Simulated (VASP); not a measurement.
# A VASP study of MnAs (PBE + D3(BJ) + U): structure first, properties next

How well does PBE + D3(BJ) + U reproduce what experiment finds for MnAs? The cell is relaxed first, and properties follow on it. The steps: magnetic order: ferromagnetic, magnetic order: antiferromagnetic within the cell, magnetic order: antiferromagnetic, q = (0, 0, 1/2), magnetic order: antiferromagnetic, q = (1/2, 1/2, 1/2), magnetic order: antiferromagnetic, q = (1/2, 1/2, 0), the orders side by side, full relaxation (PBE + D3(BJ) + U), second relaxation, single point with fields (PBE + D3(BJ) + U), bands along the symmetry lines (PBE + D3(BJ) + U), total and projected DOS (PBE + D3(BJ) + U), independent-particle dielectric function (PBE + D3(BJ) + U) and electric field gradients (PBE + D3(BJ) + U). The start is a cell from a database of measured crystal structures.

Main program and level: VASP 6.6.1; PBE with D3(BJ), DFT+U (Mn d 3 eV), spin-polarised from a ferromagnetic start; plane waves and PAW (Mn_pv, As), in the first sound run; inputs show where later runs differ.

The experiments to compare with:

“Local Symmetry Deviation from the Average Structure of MnAs Revealed by Pair Distribution Function” (2024, pmc:11337163) reports for MnAs, hexagonal NiAs-type (alpha), by synchrotron powder XRD, Rietveld (phase-pure powder from solid-state synthesis, 298 K): lattice constant a (a of hexagonal cell) 3.72132 ± 3e-05 Å [room-temperature average structure; PDF shows local orthorhombic distortion]; lattice constant c (c of hexagonal cell) 5.70548 ± 2e-05 Å [room-temperature average structure; PDF shows local orthorhombic distortion].

For MnAs, hexagonal NiAs-type (stoichiometric single crystal from earlier work, 0 K), “Tunable Second-Order Structural Transition in As-Deficient MnAs” (2024, arxiv:2408.07781) quotes earlier work: moment of Mn (saturation moment per Mn at 0 K, earlier single crystal) 3.4 ± 0.03 μB [literature value quoted from ref. [15]; 0 K value is necessarily extrapolated].

Report form: the programs' logs are mostly left out.

The database entry behind the starting cell differs from later determinations by our own check (0.1 to 0.3 % short, probably kX units), so it need not match the best structure at ambient conditions.

### 1. The structure

Symmetry: P6_3/mmc, No. 194, hexagonal system. The conventional cell has a = 3.710 Å, b = 3.710 Å, c = 5.691 Å, α = 90.00°, β = 90.00°, γ = 120.00°. Nearest to Mn lie 6 As at 2.57 Å and 2 Mn at 2.85 Å. As has 6 Mn at 2.57 Å nearest. Farther neighbours are not listed.

### 2. Magnetic order: ferromagnetic

The properties of a magnet depend on its order, so a few collinear patterns are compared first on the cell as listed, beginning with all moments parallel. PBE, the usual starting point, adds the gradient of the density. A dispersion term adds the long-range attraction that semilocal functionals lack. D3 with Becke-Johnson damping keeps a finite attraction at short range. A Hubbard U penalises fractional filling of the localised shell, which semilocal functionals favour.

File INCAR:

```
SYSTEM = MnAs
PREC = Accurate
ENCUT = 400
EDIFF = 1E-06
NELM = 100
ISMEAR = 0
SIGMA = 0.05
LREAL = .FALSE.
ALGO = Normal
GGA = PE
IVDW = 12
NBANDS = 31
ISPIN = 2
MAGMOM = 4 4 0 0
LDAU = .TRUE.
LDAUTYPE = 2
LDAUL = 2 -1
LDAUU = 3 0
LDAUJ = 0 0
LDAUPRINT = 1
LASPH = .TRUE.
LMAXMIX = 4
LORBIT = 11
LWAVE = .FALSE.
LCHARG = .FALSE.
KPAR = 8
ISIF = 2
```

File POSCAR:

```
MnAs
1.0
    3.7100000000      0.0000000000      0.0000000000
   -1.8550000000      3.2129542480      0.0000000000
    0.0000000000      0.0000000000      5.6910000000
Mn As
2 2
Direct
    0.0000000000      0.0000000000      0.0000000000
    0.0000000000      0.0000000000      0.5000000000
    0.3333333333      0.6666666667      0.2500000000
    0.6666666667      0.3333333333      0.7500000000
```

File KPOINTS:

```
Automatic mesh
0
Gamma
7 7 4
0 0 0
```

The projector-augmented-wave data sets are Mn_pv and As (PBE family, release 64).

The run is started by

```
$ mpirun -np 8 vasp_std
```

Elapsed: 16 s, on 8 MPI ranks of AMD EPYC 7R43, shared host; peak memory 1.5 GiB; 99 s of CPU time.

The k-mesh is coarse for a metal. A U on the itinerant d states of such a compound is hard to justify; it moves the bands at the Fermi level and favours large moments. At this level the cell is under a pressure of 5.7 GPa, so at these settings it is away from equilibrium.

This step gave:

```
SCF cycles                                        : 16
electrons                                         : 36
bands                                             : 31
irreducible k-points                              : 24
symmetry operations                               : 24
free energy (TOTEN)                               : -26.16 eV
energy at zero smearing                           : -26.16 eV
Fermi energy                                      : 7.127 eV
pressure                                          : 5.652 GPa
moment of the cell, from the last line of the log : 7.702 μB
metallic                                          : yes
```

Spin moment in the PAW sphere by atom:

```csv
atom,spin moment in the PAW sphere (μB)
Mn1,3.98
Mn2,3.98
As3,-0.18
As4,-0.18
```

The run ends ferromagnetic with a largest moment of 3.98 μB, and the mesh shows no gap.

### 3. Magnetic order: antiferromagnetic within the cell

This step: PBE with D3(BJ), DFT+U (Mn d 3 eV), spin-polarised from an antiferromagnetic start; plane waves and PAW (Mn_pv, As) (VASP 6.6.1).

Next, a pattern with opposite moments.

Edit INCAR of step 2 so:

```diff
@@ -11,5 +11,5 @@
 IVDW = 12
-NBANDS = 31
+NBANDS = 26
 ISPIN = 2
-MAGMOM = 4 4 0 0
+MAGMOM = 4 -4 0 0
 LDAU = .TRUE.
```

POSCAR is that of step 2.

KPOINTS is that of step 2.

The run is started by

```
$ mpirun -np 8 vasp_std
```

It took 14 s on 8 MPI ranks; peak memory 1.5 GiB.

At this level the cell is under a pressure of 2.7 GPa, so at these settings it is away from equilibrium.

Numbers from this step:

```yaml
scf_cycles: 17
bands: 26
free_energy_toten: -25.81 eV
energy_at_zero_smearing: -25.81 eV
fermi_energy: 6.734 eV
pressure: 2.709 GPa
```

Spin moment in the PAW sphere by atom:

```csv
atom,spin moment in the PAW sphere (μB)
Mn1,3.85
Mn2,-3.85
As3,0.00
As4,0.00
```

The energy lies +89.1 meV an atom from the first pattern. The run ends antiferromagnetic with a largest moment of 3.85 μB, and the mesh shows no gap.

### 4. Magnetic order: antiferromagnetic, q = (0, 0, 1/2)

System of this step: MnAs. Symmetry: P6_3/mmc, No. 194, hexagonal system. Conventional cell: a = 3.710 Å, b = 3.710 Å, c = 5.691 Å, α = 90.00°, β = 90.00°, γ = 120.00°. Nearest to Mn lie 6 As at 2.57 Å and 2 Mn at 2.85 Å. As has 6 Mn at 2.57 Å nearest. Farther neighbours are not listed.

Next, a pattern with opposite moments, which needs a doubled cell; q is given in the reciprocal vectors of the primitive cell.

Edit INCAR of step 3 so:

```diff
@@ -11,5 +11,5 @@
 IVDW = 12
-NBANDS = 26
+NBANDS = 48
 ISPIN = 2
-MAGMOM = 4 -4 0 0
+MAGMOM = 4 -4 4 -4 0 0 0 0
 LDAU = .TRUE.
```

File POSCAR:

```
MnAs
1.0
    3.7100000000      0.0000000000      0.0000000000
   -1.8550000000      3.2129542480      0.0000000000
    0.0000000000      0.0000000000     11.3820000000
Mn As
4 4
Direct
    0.0000000000      0.0000000000      0.0000000000
    0.0000000000      0.0000000000      0.5000000000
    0.0000000000      0.0000000000      0.2500000000
    0.0000000000      0.0000000000      0.7500000000
    0.3333333333      0.6666666667      0.1250000000
    0.3333333333      0.6666666667      0.6250000000
    0.6666666667      0.3333333333      0.3750000000
    0.6666666667      0.3333333333      0.8750000000
```

File KPOINTS:

```
Automatic mesh
0
Gamma
7 7 2
0 0 0
```

The run is started by

```
$ mpirun -np 8 vasp_std
```

The job ended after 35 s (8 MPI ranks; peak memory 2.5 GiB; 3.6 min of CPU time).

At this level the cell is under a pressure of 3.6 GPa, so at these settings it is away from equilibrium.

This step gave:

```yaml
scf_cycles: 16
electrons: 72
bands: 48
irreducible_k_points: 16
symmetry_operations: 12
free_energy_toten: -51.9568 eV
energy_at_zero_smearing: -51.9548 eV
fermi_energy: 7.008 eV
pressure: 3.623 GPa
```

Spin moment in the PAW sphere by atom:

```csv
atom,spin moment in the PAW sphere (μB)
Mn1,3.90
Mn2,-3.90
Mn3,3.90
Mn4,-3.90
As5,-0.19
As6,0.19
As7,0.00
As8,0.00
```

Force by atom:

```csv
atom,x (eV/Å),y (eV/Å),z (eV/Å),size
Mn1,0.000,0.000,-0.436,0.436
Mn2,0.000,0.000,-0.436,0.436
Mn3,0.000,0.000,0.436,0.436
Mn4,0.000,0.000,0.436,0.436
As5,0.000,0.000,0.000,0.000
As6,0.000,0.000,0.000,0.000
As7,0.000,0.000,0.000,0.000
As8,0.000,0.000,0.000,0.000
```

The energy lies +46.0 meV an atom from the first pattern. The run ends antiferromagnetic with a largest moment of 3.90 μB, and the mesh shows no gap.

### 5. Magnetic order: antiferromagnetic, q = (1/2, 1/2, 1/2)

INCAR is that of step 4.

File POSCAR:

```
MnAs
1.0
    7.4200000000      0.0000000000      0.0000000000
    1.8550000000      3.2129542480      0.0000000000
    3.7100000000      0.0000000000      5.6910000000
Mn As
4 4
Direct
    0.0000000000      0.0000000000      0.0000000000
    0.5000000000      0.0000000000      0.0000000000
    0.7500000000      0.0000000000      0.5000000000
    0.2500000000      0.0000000000      0.5000000000
    0.7083333333      0.6666666667      0.2500000000
    0.2083333333      0.6666666667      0.2500000000
    0.7916666667      0.3333333333      0.7500000000
    0.2916666667      0.3333333333      0.7500000000
```

File KPOINTS:

```
Automatic mesh
0
Gamma
7 7 7
0 0 0
```

The run is started by

```
$ mpirun -np 8 vasp_std
```

Elapsed: 1.9 min, on 8 MPI ranks; peak memory 4 GiB.

At this level the cell is under a pressure of 4.8 GPa, so at these settings it is away from equilibrium.

This step gave:

* SCF cycles: 17
* irreducible k-points: 64
* symmetry operations: 4
* free energy (TOTEN): -51.8597 eV
* energy at zero smearing: -51.8578 eV
* Fermi energy: 6.887 eV
* pressure: 4.798 GPa

Spin moment in the PAW sphere by atom:

```csv
atom,spin moment in the PAW sphere (μB)
Mn1,3.91
Mn2,-3.91
Mn3,3.91
Mn4,-3.91
As5,-0.08
As6,0.08
As7,0.00
As8,0.00
```

Force by atom:

```csv
atom,x (eV/Å),y (eV/Å),z (eV/Å),size
Mn1,-0.171,0.099,-0.162,0.256
Mn2,-0.171,0.099,-0.162,0.256
Mn3,-0.171,0.099,0.162,0.256
Mn4,-0.171,0.099,0.162,0.256
As5,0.173,-0.100,0.000,0.200
As6,0.173,-0.100,0.000,0.200
As7,0.169,-0.098,0.000,0.196
As8,0.169,-0.098,0.000,0.196
```

The energy lies +58.1 meV an atom from the first pattern. The run ends antiferromagnetic with a largest moment of 3.91 μB, and the mesh shows no gap.

### 6. Magnetic order: antiferromagnetic, q = (1/2, 1/2, 0)

INCAR is that of step 5.

File POSCAR:

```
MnAs
1.0
    7.4200000000      0.0000000000      0.0000000000
    1.8550000000      3.2129542480      0.0000000000
    0.0000000000      0.0000000000      5.6910000000
Mn As
4 4
Direct
    0.0000000000      0.0000000000      0.0000000000
    0.5000000000      0.0000000000      0.0000000000
    0.0000000000      0.0000000000      0.5000000000
    0.5000000000      0.0000000000      0.5000000000
    0.8333333333      0.6666666667      0.2500000000
    0.3333333333      0.6666666667      0.2500000000
    0.1666666667      0.3333333333      0.7500000000
    0.6666666667      0.3333333333      0.7500000000
```

File KPOINTS:

```
Automatic mesh
0
Gamma
7 7 4
0 0 0
```

The run is started by

```
$ mpirun -np 8 vasp_std
```

Wall time 63 s (8 MPI ranks); peak memory 3.6 GiB; 8.3 min of CPU time.

At this level the cell is under a pressure of 3.8 GPa, so at these settings it is away from equilibrium.

This step gave:

```yaml
irreducible_k_points: 48
symmetry_operations: 8
free_energy_toten: -51.6699 eV
energy_at_zero_smearing: -51.6676 eV
fermi_energy: 6.928 eV
pressure: 3.850 GPa
```

Spin moment in the PAW sphere by atom:

```csv
atom,spin moment in the PAW sphere (μB)
Mn1,3.87
Mn2,-3.87
Mn3,3.87
Mn4,-3.87
As5,-0.03
As6,0.03
As7,-0.03
As8,0.03
```

Force by atom:

```csv
atom,x (eV/Å),y (eV/Å),z (eV/Å),size
Mn1,0.0000,0.0000,0.0000,0.0000
Mn2,0.0000,0.0000,0.0000,0.0000
Mn3,0.0000,0.0000,0.0000,0.0000
Mn4,0.0000,0.0000,0.0000,0.0000
As5,0.0611,-0.0353,0.0000,0.0706
As6,0.0611,-0.0353,0.0000,0.0706
As7,-0.0611,0.0353,0.0000,0.0706
As8,-0.0611,0.0353,0.0000,0.0706
```

The energy lies +81.9 meV an atom from the first pattern. The run ends antiferromagnetic with a largest moment of 3.87 μB, and the mesh shows no gap.

### 7. The orders side by side

This step: collinear orders at PBE, DFT+U (Mn d 3 eV); plane waves and PAW (VASP 6.6.1).

This step runs nothing: it gathers the runs above.

Patterns, by row:

```csv
start,atoms,energy less that of the first (meV/atom),largest site moment (μB),end state
ferromagnetic,4,0,3.98,ferromagnetic
antiferromagnetic within the cell,4,89.1,3.85,antiferromagnetic
"antiferromagnetic, q = (0, 0, 1/2)",8,46,3.9,antiferromagnetic
"antiferromagnetic, q = (1/2, 1/2, 1/2)",8,58.1,3.91,antiferromagnetic
"antiferromagnetic, q = (1/2, 1/2, 0)",8,81.9,3.87,antiferromagnetic
```

The session goes on in the lowest magnetic state found: ferromagnetic. The next one lies 46.0 meV an atom higher.

### 8. Full relaxation (PBE + D3(BJ) + U)

This step: PBE with D3(BJ), DFT+U (Mn d 3 eV), spin-polarised from a ferromagnetic start; plane waves and PAW (Mn_pv, As) (VASP 6.6.1).

System of this step: MnAs. It takes space group P6_3/mmc (No. 194, hexagonal). Conventional cell: a = 3.710 Å, b = 3.710 Å, c = 5.691 Å, α = 90.00°, β = 90.00°, γ = 120.00°. Mn has 6 As at 2.57 Å and 2 Mn at 2.85 Å nearest. Nearest to As lie 6 Mn at 2.57 Å. Farther neighbours are not listed.

Properties are meant for the cell that this level of theory prefers, so cell and atoms are relaxed first (ISIF = 3) until forces and stress are small; EDIFFG sets the threshold.

Edit INCAR of step 6 so:

```diff
@@ -11,5 +11,5 @@
 IVDW = 12
-NBANDS = 48
+NBANDS = 31
 ISPIN = 2
-MAGMOM = 4 -4 4 -4 0 0 0 0
+MAGMOM = 3.98 3.98 -0.18 -0.18
 LDAU = .TRUE.
@@ -26,2 +26,5 @@
 KPAR = 8
-ISIF = 2
+IBRION = 2
+NSW = 60
+ISIF = 3
+EDIFFG = -0.01
```

File POSCAR:

```
MnAs
1.0
    3.7100000000      0.0000000000      0.0000000000
   -1.8550000000      3.2129542480      0.0000000000
    0.0000000000      0.0000000000      5.6910000000
Mn As
2 2
Direct
    0.0000000000      0.0000000000      0.0000000000
    0.0000000000      0.0000000000      0.5000000000
    0.3333333333      0.6666666667      0.2500000000
    0.6666666667      0.3333333333      0.7500000000
```

File KPOINTS:

```
Automatic mesh
0
Gamma
6 6 4
0 0 0
```

The run is started by

```
$ mpirun -np 8 vasp_std
```

It took 51 s on 8 MPI ranks; peak memory 1.7 GiB.

The magnetic order is the lowest of the few collinear ones that converged above; longer or canted patterns were not tried. The run keeps the 24 symmetry operations of its start, so it cannot find a distortion of lower symmetry.

Step by step:

```csv
step,energy less that of the first step (eV),largest force (eV/Å),pressure (GPa),volume (Å³)
1,0.0000,0.0000,5.01,67.84
2,-0.0897,0.0000,-0.13,73.18
3,-0.0897,0.0000,-0.14,73.18
4,-0.0962,0.0000,-0.14,73.31
5,-0.0987,0.0000,-0.25,73.48
6,-0.0989,0.0000,-0.29,73.45
7,-0.0990,0.0000,0.14,73.02
8,-0.0991,0.0000,-0.06,73.18
```

```csv
"conventional cell, symmetrised",before,after,change
a (Å),3.710,3.762,+1.4 %
b (Å),3.710,3.762,+1.4 %
c (Å),5.691,5.972,+4.9 %
volume (Å³/atom),16.96,18.30,+7.9 %
```

The relaxed structure:

```xyz
4
Lattice="3.7617 0.0000 0.0000 -1.8808 3.2577 0.0000 0.0000 0.0000 5.9718" Properties=species:S:1:pos:R:3 pbc="T T T"
Mn    0.0000    0.0000    0.0000
Mn    0.0000    0.0000    2.9859
As    0.0000    2.1718    1.4929
As    1.8808    1.0859    4.4788
```

This step gave:

```yaml
electrons: 36
bands: 31
irreducible_k_points: 21
symmetry_operations: 24
free_energy_toten: -26.24 eV
energy_at_zero_smearing: -26.23 eV
fermi_energy: 6.266 eV
pressure: -0.06040 GPa
moment_of_the_cell_from_the_last_line_of_the_log: 7.992 μB
scf_cycles_over_all_ionic_steps: 64
```

Spin moment in the PAW sphere by atom:

```csv
atom,spin moment in the PAW sphere (μB)
Mn1,4.13
Mn2,4.13
As3,-0.20
As4,-0.20
```

It ends with forces that vanish by symmetry and a pressure of -0.06 GPa.

### 9. Second relaxation

A relaxation keeps the plane waves of the cell it began with, so it is repeated from the new cell, on a basis made for it.

INCAR is that of step 8.

File POSCAR:

```
MnAs
1.0
    3.7616646200      0.0000000000      0.0000000000
   -1.8808323100      3.2576971214      0.0000000000
    0.0000000000      0.0000000000      5.9717972768
Mn As
2 2
Direct
    0.0000000000      0.0000000000      0.0000000000
    0.0000000000      0.0000000000      0.5000000000
    0.3333333333      0.6666666667      0.2500000000
    0.6666666667      0.3333333333      0.7500000000
```

KPOINTS is that of step 8.

The run is started by

```
$ mpirun -np 8 vasp_std
```

Wall time 15 s (8 MPI ranks); peak memory 1.7 GiB; 1.9 min of CPU time.

Little changed from the start: no atom moved by 0.005 Å and no cell edge by 0.1 %.

Numbers from this step:

- free energy (TOTEN): -26.25 eV
- energy at zero smearing: -26.25 eV
- pressure: -0.005983 GPa
- moment of the cell, from the last line of the log: 7.993 μB
- SCF cycles over all ionic steps: 16

It ends with forces that vanish by symmetry and a pressure of -0.01 GPa. The volume moved by under 0.01 %: the run met its threshold at the first step.

### 10. Single point with fields (PBE + D3(BJ) + U)

A single point on the relaxed cell gives a clean self-consistent state, with density, ELF and potential written out.

Edit INCAR of step 9 so:

```diff
@@ -24,7 +24,5 @@
 LWAVE = .FALSE.
-LCHARG = .FALSE.
-KPAR = 8
-IBRION = 2
-NSW = 60
-ISIF = 3
-EDIFFG = -0.01
+LCHARG = .TRUE.
+ISIF = 2
+LELF = .TRUE.
+LVHAR = .TRUE.
```

POSCAR is that of step 9.

KPOINTS is that of step 9.

The run is started by

```
$ mpirun -np 8 vasp_std
```

Run time: 15 s. Hardware: 8 MPI ranks; peak memory 0.85 GiB.

With spin, VASP writes an ELF for each channel.

Numbers from this step:

- SCF cycles: 16
- bands: 32
- pressure: -0.007142 GPa

Valence electrons inside each PAW sphere by angular momentum. Sphere charges, by row:

```csv
atom,s (e),p (e),d (e),tot (e)
Mn1,0.277,6.23,4.925,11.43
Mn2,0.277,6.23,4.925,11.43
As3,1.242,1.534,0.032,2.807
As4,1.242,1.534,0.032,2.807
```

Spin density in the ac plane at fractional y = 0.000, with atoms of Mn within 0.2 Å of it.

Ten even steps from '0' (0.0 e/Å³) to '9' (6.3 e/Å³), each cell a mean:
```
75200000000026
32000000000012
00000000000000
00000000000000
00000000000000
00000000000000
00000000000000
00000000000000
21000000000001
64100000000025
96200000000037
75200000000026
32000000000012
00000000000000
00000000000000
00000000000000
00000000000000
00000000000000
00000000000000
21000000000001
64100000000025
96200000000037
```
Columns run along a (3.8 Å), rows up along c (6.0 Å). Atoms in or near the plane, at fractional coordinates: Mn at (0.00, 0.00), Mn at (0.00, 0.50).

Valence density in the ac plane at fractional y = 0.000, with atoms of Mn within 0.2 Å of it. It is the smooth field of the valence electrons, not physical close to the nuclei.

Ten steps, logarithmic in the rise over the least value, from '_' (0 e/Å³) to '@' (16 e/Å³), each cell a mean:
```
@@%%**::..__________..==##@@
####==::..__________..::++##
==--::..____________....::==
......__..............__....
________..............______
________..............______
....____..............____..
--::....__..............::::
##**==..____________..::==**
@@%%**::..__________..==##%%
@@@@##--..__________..==##@@
@@%%**::..__________..==##@@
####==::..__________..::++##
==--::..____________....::==
......__..............__....
________..............______
________..............______
....____..............____..
--::....__..............::::
##**==..____________..::==**
@@%%**::..__________..==##%%
@@@@##--..__________..==##@@
```
Columns run along a (3.8 Å), rows up along c (6.0 Å). Atoms in or near the plane, at fractional coordinates: Mn at (0.00, 0.00), Mn at (0.00, 0.50).

Electrostatic potential energy in the ac plane at fractional y = 0.000, with atoms of Mn within 0.2 Å of it. With pseudopotentials it is smooth inside the atoms' cores, unlike the true potential.

Ten even steps from '_' (-52 eV) to '@' (2 eV), each cell a mean:
```
____--**@@@@@@@@@@@@%%++::__
..::==##@@@@@@@@@@@@@@**==::
==++##@@@@@@@@@@@@@@@@%%##++
%%%%@@@@@@@@@@@@@@@@@@@@@@%%
@@@@@@@@@@@@@@@@@@@@@@@@@@@@
@@@@@@@@@@@@@@@@@@@@@@@@@@@@
%%@@@@@@@@@@@@@@@@@@@@@@@@@@
****%%@@@@@@@@@@@@@@@@@@%%**
::--++%%@@@@@@@@@@@@@@##==--
__..--**@@@@@@@@@@@@%%++::__
____::**%%@@@@@@@@@@%%==..__
____--**@@@@@@@@@@@@%%++::__
..::==##@@@@@@@@@@@@@@**==::
==++##@@@@@@@@@@@@@@@@%%##++
%%%%@@@@@@@@@@@@@@@@@@@@@@%%
@@@@@@@@@@@@@@@@@@@@@@@@@@@@
@@@@@@@@@@@@@@@@@@@@@@@@@@@@
%%@@@@@@@@@@@@@@@@@@@@@@@@@@
****%%@@@@@@@@@@@@@@@@@@##**
::--++%%@@@@@@@@@@@@@@##==--
__..--**@@@@@@@@@@@@%%++::__
____::**%%@@@@@@@@@@%%==..__
```
Columns run along a (3.8 Å; values clipped at the 3rd and 97th percentile), rows up along c (6.0 Å). Atoms in or near the plane, at fractional coordinates: Mn at (0.00, 0.00), Mn at (0.00, 0.50).

In this run the pressure is -0.01 GPa, small enough to go on.

(Continued in part 2 of 2.)

[Lines on the potential files, build, host, timing and source positions are cut from VASP's logs without a mark.]

[Logs are printed without paths, hosts, clocks, repeated set-up lines and the standing remarks that a program may print on its own settings, such as how far it seeks lower states.]

[Hosts, paths, dates, database ids (printed as entryN), source tags and the programs' standing remarks are cut or masked in the printed files.]

[A measured line is paired with the nearest computed mode of its activity, which favours agreement.]

[In band tables of VASP the shares of atoms and orbitals are scaled to a sum of 1 inside the atoms' spheres.]
